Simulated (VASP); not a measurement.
# LiZn (Fd-3m) in VASP: single point with r2SCAN

Aim: the single point of LiZn with r2SCAN.

Everything below comes from runs of VASP 6.6.1. Logs are shortened: lines on timing, memory, paths and dates and some standing lists are left out, and cuts for length are marked.

## (1) The cell of the first run

The structure is cubic, space group Fd-3m (No. 227). Conventional cell: a = 6.262 Å, b = 6.262 Å, c = 6.262 Å, α = 90.00°, β = 90.00°, γ = 90.00°. Zn (site symmetry -43m) has 4 Zn at 2.71 Å and 10 Li at 2.71 to 3.13 Å within 3.6 Å. Within 3.6 Å of Li (site symmetry -43m) lie 10 Zn at 2.71 to 3.13 Å and 4 Li at 2.71 Å.

## (2) Single point, r2SCAN

Contents of POSCAR:

```
LiZn
1.0
    0.0000000000      3.1309770000      3.1309770000
    3.1309770000      0.0000000000      3.1309770000
    3.1309770000      3.1309770000      0.0000000000
Zn Li
2 2
Direct
    0.5000000000      0.5000000000      0.5000000000
    0.7500000000      0.7500000000      0.7500000000
    0.0000000000      0.0000000000      0.0000000000
    0.2500000000      0.2500000000      0.2500000000
```

Contents of INCAR.step1:

```
  PREC = Accurate
  ENCUT = 520
  ISMEAR = -1
  SIGMA = 0.1
  LREAL = F
  LASPH = T
  NELM = 80
  NBANDS = 23
  GGA = PE
  ALGO = Normal
  EDIFF = 1E-4
  LWAVE = T
  LCHARG = F
```

Contents of INCAR.step2:

```
  PREC = Accurate
  ENCUT = 520
  EDIFF = 1E-7
  ISMEAR = -1
  SIGMA = 0.1
  LREAL = F
  LASPH = T
  NELM = 80
  ALGO = Normal
  ISIF = 2
  LWAVE = F
  LCHARG = F
  METAGGA = R2SCAN
  LMIXTAU = T
  NBANDS = 23
  ISTART = 1
```

Contents of KPOINTS:

```
Automatic mesh
0
Gamma
  9 9 9
```

Potentials or basis: VASP PAW PBE potentials, release 64 (Zn, Li_sv).

Command:

```sh
$ cat potpaw_PBE.64/Zn/POTCAR potpaw_PBE.64/Li_sv/POTCAR > POTCAR
$ cp INCAR.step1 INCAR
$ mpirun -np 1 vasp_std > vasp.out
$ cp INCAR.step2 INCAR
$ mpirun -np 1 vasp_std > vasp.out
```

OUTCAR:

```text
PREC = Accurate
   ENCUT = 520
   EDIFF = 1E-7
   ISMEAR = -1
   LREAL = F
   LASPH = T
   NELM = 80
   ISIF = 2
   METAGGA = R2SCAN
   ISTART = 1

 ion  position               nearest neighbor table
   1  0.500  0.500  0.500-   4 2.71   4 2.71   4 2.71   2 2.71   4 2.71   2 2.71   2 2.71   2 2.71

   2  0.750  0.750  0.750-   1 2.71   1 2.71   1 2.71   1 2.71   3 2.71   3 2.71   3 2.71   3 2.71

   3  0.000  0.000  0.000-   2 2.71   2 2.71   2 2.71   2 2.71
   4  0.250  0.250  0.250-   1 2.71   1 2.71   1 2.71   1 2.71

  LATTYP: Found a face centered cubic cell.
 ALAT       =     6.2619540000

  Lattice vectors:

 A1 = (   0.0000000000,   3.1309770000,   3.1309770000)
 A2 = (   3.1309770000,   0.0000000000,   3.1309770000)
 A3 = (   3.1309770000,   3.1309770000,   0.0000000000)

Analysis of symmetry for initial positions (statically):
=====================================================================
 Subroutine PRICEL returns:
 Original cell was already a primitive cell.

 Routine SETGRP: Setting up the symmetry group for a
 face centered cubic supercell.

 Subroutine GETGRP returns: Found 48 space group operations
 (whereof 24 operations were pure point group operations)
 out of a pool of 48 trial point group operations.

The static configuration has the point symmetry T_d .
 The point group associated with its full space group is O_h .

Analysis of symmetry for dynamics (positions and initial velocities):
=====================================================================
 Subroutine PRICEL returns:
 Original cell was already a primitive cell.

 Routine SETGRP: Setting up the symmetry group for a
 face centered cubic supercell.

 Subroutine GETGRP returns: Found 48 space group operations
 (whereof 24 operations were pure point group operations)
 out of a pool of 48 trial point group operations.

The dynamic configuration has the point symmetry T_d .
 The point group associated with its full space group is O_h .

 Subroutine INISYM returns: Found 48 space group operations
 (whereof 24 operations are pure point group operations),
 and found     1 'primitive' translations

----------------------------------------------------------------------------------------

                                     Primitive cell

  volume of cell :      61.3860

  direct lattice vectors                    reciprocal lattice vectors
     0.000000000  3.130977000  3.130977000    -0.159694562  0.159694562  0.159694562
     3.130977000  0.000000000  3.130977000     0.159694562 -0.159694562  0.159694562
     3.130977000  3.130977000  0.000000000     0.159694562  0.159694562 -0.159694562

  length of vectors
     4.427870137  4.427870137  4.427870137     0.276599095  0.276599095  0.276599095

  position of ions in fractional coordinates (direct lattice)
     0.500000000  0.500000000  0.500000000
     0.750000000  0.750000000  0.750000000
     0.000000000  0.000000000  0.000000000
     0.250000000  0.250000000  0.250000000

  ion indices of the primitive-cell ions
   primitive index   ion index
                 1           1
                 2           2
                 3           3
                 4           4

----------------------------------------------------------------------------------------

 KPOINTS: Automatic mesh

Automatic generation of k-mesh.
 Grid dimensions read from file:
 generate k-points for:    9    9    9

 Generating k-lattice:

  Cartesian coordinates                     Fractional coordinates (reciprocal lattice)
    -0.017743840  0.017743840  0.017743840     0.111111111  0.000000000  0.000000000
     0.017743840 -0.017743840  0.017743840     0.000000000  0.111111111  0.000000000
     0.017743840  0.017743840 -0.017743840     0.000000000  0.000000000  0.111111111

  Length of vectors
     0.030733233  0.030733233  0.030733233

  Shift w.r.t. Gamma in fractional coordinates (k-lattice)
     0.000000000  0.000000000  0.000000000

 Subroutine IBZKPT returns following result:
 ===========================================

 Found     35 irreducible k-points:

 Following reciprocal coordinates:
            Coordinates               Weight
  0.000000  0.000000  0.000000      1.000000
  0.111111  0.000000  0.000000      8.000000
  0.222222  0.000000  0.000000      8.000000
  0.333333  0.000000  0.000000      8.000000
  0.444444  0.000000  0.000000      8.000000
  0.111111  0.111111  0.000000      6.000000
[... 16 lines left out ...]
 -0.333333  0.333333  0.000000     12.000000
  0.444444  0.444444  0.000000      6.000000
 [... further k-points ...]
   k-points           NKPTS =     35   k-points in BZ     NKDIM =     35   number of bands    NBANDS=     23
   number of dos      NEDOS =    301   number of ions     NIONS =      4
   total plane-waves  NPLWV =  46656
   dimension x,y,z NGX =    36 NGY =   36 NGZ =   36
   dimension x,y,z NGXF=    72 NGYF=   72 NGZF=   72
   ions per type =               2   2
   NGX,Y,Z   is equivalent  to a cutoff of  13.52, 13.52, 13.52 a.u.
   NGXF,Y,Z  is equivalent  to a cutoff of  27.03, 27.03, 27.03 a.u.
 SYSTEM =  unknown system
   PREC   = accura    normal or accurate (medium, high low for compatibility)
   ISTART =      1    job   : 0-new  1-cont  2-samecut
   ICHARG =      0    charge: 1-file 2-atom 10-const
   ISPIN  =      1    spin polarized calculation?
   LNONCOLLINEAR =      F non collinear calculations
   LSORBIT =      F    spin-orbit coupling
   LASPH  =      T    aspherical Exc in radial PAW
   ENCUT  =  520.0 eV  38.22 Ry    6.18 a.u.   8.23  8.23  8.23*2*pi/ulx,y,z
   NELM   =     80;   NELMIN=  2; NELMDL=  0     # of ELM steps
   EDIFF  = 0.1E-06   stopping-criterion for ELM
   LREAL  =      F    real-space projection
   EDIFFG = 0.1E-05   stopping-criterion for IOM
   NSW    =      0    number of steps for IOM
   IBRION =     -1    ionic relax: 0-MD 1-quasi-New 2-CG
   NFREE  =      0    steps in history (QN), initial steepest desc. (CG)
   ISIF   =      2    stress and relaxation
   ISYM   =      2    0-nonsym 1-usesym 2-fastsym
   POTIM  = 0.5000    time-step for ionic-motion
   TEBEG  =    0.0;   TEEND  =   0.0 temperature during run
   PSTRESS=    0.0 pullay stress
   NELECT =      30.0000    total number of electrons
   NUPDOWN=      -1.0000    fix difference up-down
   EMIN   =  10.00;   EMAX   =-10.00  energy-range for DOS
   EFERMI =   0.00;   METHOD = LEGACY
   ISMEAR =    -1;   SIGMA  =   0.10  broadening in eV -4-tet -1-fermi 0-gaus
   EFERMI_NEDOS =   21; number of points for ismear=-14 and -15
   IALGO  =     38    algorithm
   IMIX   =      4    mixing-type and parameters
     AMIX     =   0.40;   BMIX     =  1.00
     AMIX_MAG =   1.60;   BMIX_MAG =  1.00
  volume/ion in A,a.u.               =      15.35       103.56
  Fermi-wavevector in a.u.,A,eV,Ry     =   1.289512  2.436824 22.624326  1.662841
  Thomas-Fermi vector in A             =   2.421400
   LORBIT       =      0    0 simple, 1 ext, 2 COOP (PROOUT), +10 PAW based schemes
   METAGGA = R2SCAN    functional components
   LHFCALC =     F    Hartree Fock is set to
   AEXX    =    0.0000 exact exchange contribution
   IVDW    =     0    specifies the selected vdW correction
   LEPSILON=     F    determine dielectric tensor
   LRPA    =     F    only Hartree local field effects (RPA)
 non-spin polarized calculation
  energy-cutoff  :      520.00
  volume of cell :       61.39
 maximum number of plane-waves:      1673
 NGX is ok and might be reduce to    36
   NGX = 17   NGY = 17   NGZ = 17

 number of electron      30.0000001 magnetization

 Free energy of the ion-electron system (eV)
  ---------------------------------------------------
  ext. energy  EPLUGINS =         0.00000000
  ---------------------------------------------------
  free energy    TOTEN  =       -23.43203040 eV

  energy without entropy =      -23.39704889  energy(sigma->0) =      -23.41453965

 E-fermi :   1.8066     XC(G=0): -10.4334

 val. band max:        1.7718431793   @ k =   0.3333   0.2222   0.1111
 cond. band min:       1.8418280878   @ k =   0.4444   0.2222   0.0000
 fundamental gap:      0.0699849085
 Fermi energy:         1.8065696940

 k-point     1 :       0.0000    0.0000    0.0000
  band No.  band energies     occupation
      1     -45.9347      2.00000
      2     -45.8906      2.00000
      3      -6.0704      2.00000
      4      -5.6792      2.00000
      5      -5.6792      2.00000
      6      -5.6792      2.00000
[... 15 lines left out ...]
     22       8.4585      0.00000
     23       8.4591      0.00000

 k-point     2 :       0.1111    0.0000    0.0000
  band No.  band energies     occupation
      1     -45.9338      2.00000
      2     -45.8916      2.00000
      3      -5.9635      2.00000
      4      -5.7110      2.00000
      5      -5.7110      2.00000
      6      -5.6745      2.00000
[... 15 lines left out ...]
     22       8.1827      0.00000
     23       8.8298      0.00000

 k-point     3 :       0.2222    0.0000    0.0000
  band No.  band energies     occupation
      1     -45.9310      2.00000
      2     -45.8943      2.00000
      3      -5.7343      2.00000
      4      -5.7268      2.00000
      5      -5.7268      2.00000
      6      -5.6526      2.00000
[... 15 lines left out ...]
     22       8.9234      0.00000
     23      10.3692      0.00000

 k-point     4 :       0.3333    0.0000    0.0000
  band No.  band energies     occupation
      1     -45.9271      2.00000
      2     -45.8979      2.00000
      3      -5.7199      2.00000
      4      -5.7199      2.00000
      5      -5.6709      2.00000
      6      -5.5995      2.00000
[... 15 lines left out ...]
     22       9.7333      0.00000
     23      11.7883      0.00000

 k-point     5 :       0.4444    0.0000    0.0000
  band No.  band energies     occupation
      1     -45.9241      2.00000
      2     -45.9010      2.00000
      3      -5.6990      2.00000
      4      -5.6989      2.00000
      5      -5.6622      2.00000
      6      -5.6242      2.00000
[... 434 lines left out ...]
 k-point    22 :      -0.4444    0.3333    0.0000
  band No.  band energies     occupation
      1     -45.9167      2.00000
      2     -45.9082      2.00000
      3      -5.7712      2.00000
      4      -5.7043      2.00000
      5      -5.6867      2.00000
      6      -5.5733      2.00000
[... 15 lines left out ...]
     22      12.3034      0.00000
     23      13.0610      0.00000

 k-point    23 :      -0.3333    0.3333    0.0000
  band No.  band energies     occupation
      1     -45.9180      2.00000
      2     -45.9070      2.00000
      3      -5.7696      2.00000
      4      -5.7257      2.00000
      5      -5.6666      2.00000
      6      -5.5391      2.00000
[... 15 lines left out ...]
     22      11.3086      0.00000
     23      12.1511      0.00000

 k-point    24 :       0.4444    0.4444    0.0000
  band No.  band energies     occupation
      1     -45.9163      2.00000
      2     -45.9086      2.00000
      3      -5.7413      2.00000
      4      -5.6881      2.00000
      5      -5.6881      2.00000
      6      -5.6690      2.00000
[... 15 lines left out ...]
     22      13.6414      0.00000
     23      14.2459      0.00000

 [... further k-points ...]
[... 5 lines left out ...]
  --------------------------------------------------------------------------------------
  -------------------------------------------------------------------------------------
  Total       -1.2531158     -1.2531158     -1.2531158      0.0000000      0.0000000      0.0000000
  in kB      -32.7063569    -32.7063569    -32.7063569      0.0000000      0.0000000      0.0000000
  external PRESSURE =     -32.7063569 kB  Pullay stress =       0.0000000 kB

 VOLUME and BASIS-vectors are now :
 -----------------------------------------------------------------------------
  energy-cutoff  :      520.00
  volume of cell :       61.39
      direct lattice vectors                 reciprocal lattice vectors
     0.000000000  3.130977000  3.130977000    -0.159694562  0.159694562  0.159694562
     3.130977000  0.000000000  3.130977000     0.159694562 -0.159694562  0.159694562
     3.130977000  3.130977000  0.000000000     0.159694562  0.159694562 -0.159694562

 POSITION                                       TOTAL-FORCE (eV/Angst)
 -----------------------------------------------------------------------------------
      3.13098      3.13098      3.13098        -0.000000     -0.000000     -0.000000
      4.69647      4.69647      4.69647         0.000000      0.000000      0.000000
      0.00000      0.00000      0.00000         0.000000     -0.000000     -0.000000
      1.56549      1.56549      1.56549         0.000000     -0.000000     -0.000000
 -----------------------------------------------------------------------------------
    total drift:                                0.000000      0.000000      0.000000

  FREE ENERGIE OF THE ION-ELECTRON SYSTEM (eV)
  ---------------------------------------------------
  free  energy   TOTEN  =       -23.4320304046 eV

  energy  without entropy=      -23.3970488907  energy(sigma->0) =      -23.41453965
```

Run time: 7.1 min. Hardware: 1 thread of Intel Xeon 8259CL, shared host; peak memory 0.23 GiB.

What came out:

* Free energy: -23.4320 eV
* Band gap on the k mesh: zero (bands 15 and 16 overlap by 4.65 eV)

Caveat: the cutoff is under 1.25 times the usual one of these potentials, so pressure, stress and relaxed cells hold a basis-set (Pulay) error; the PAW data sets were made with another functional, which shifts forces and pressure a little.
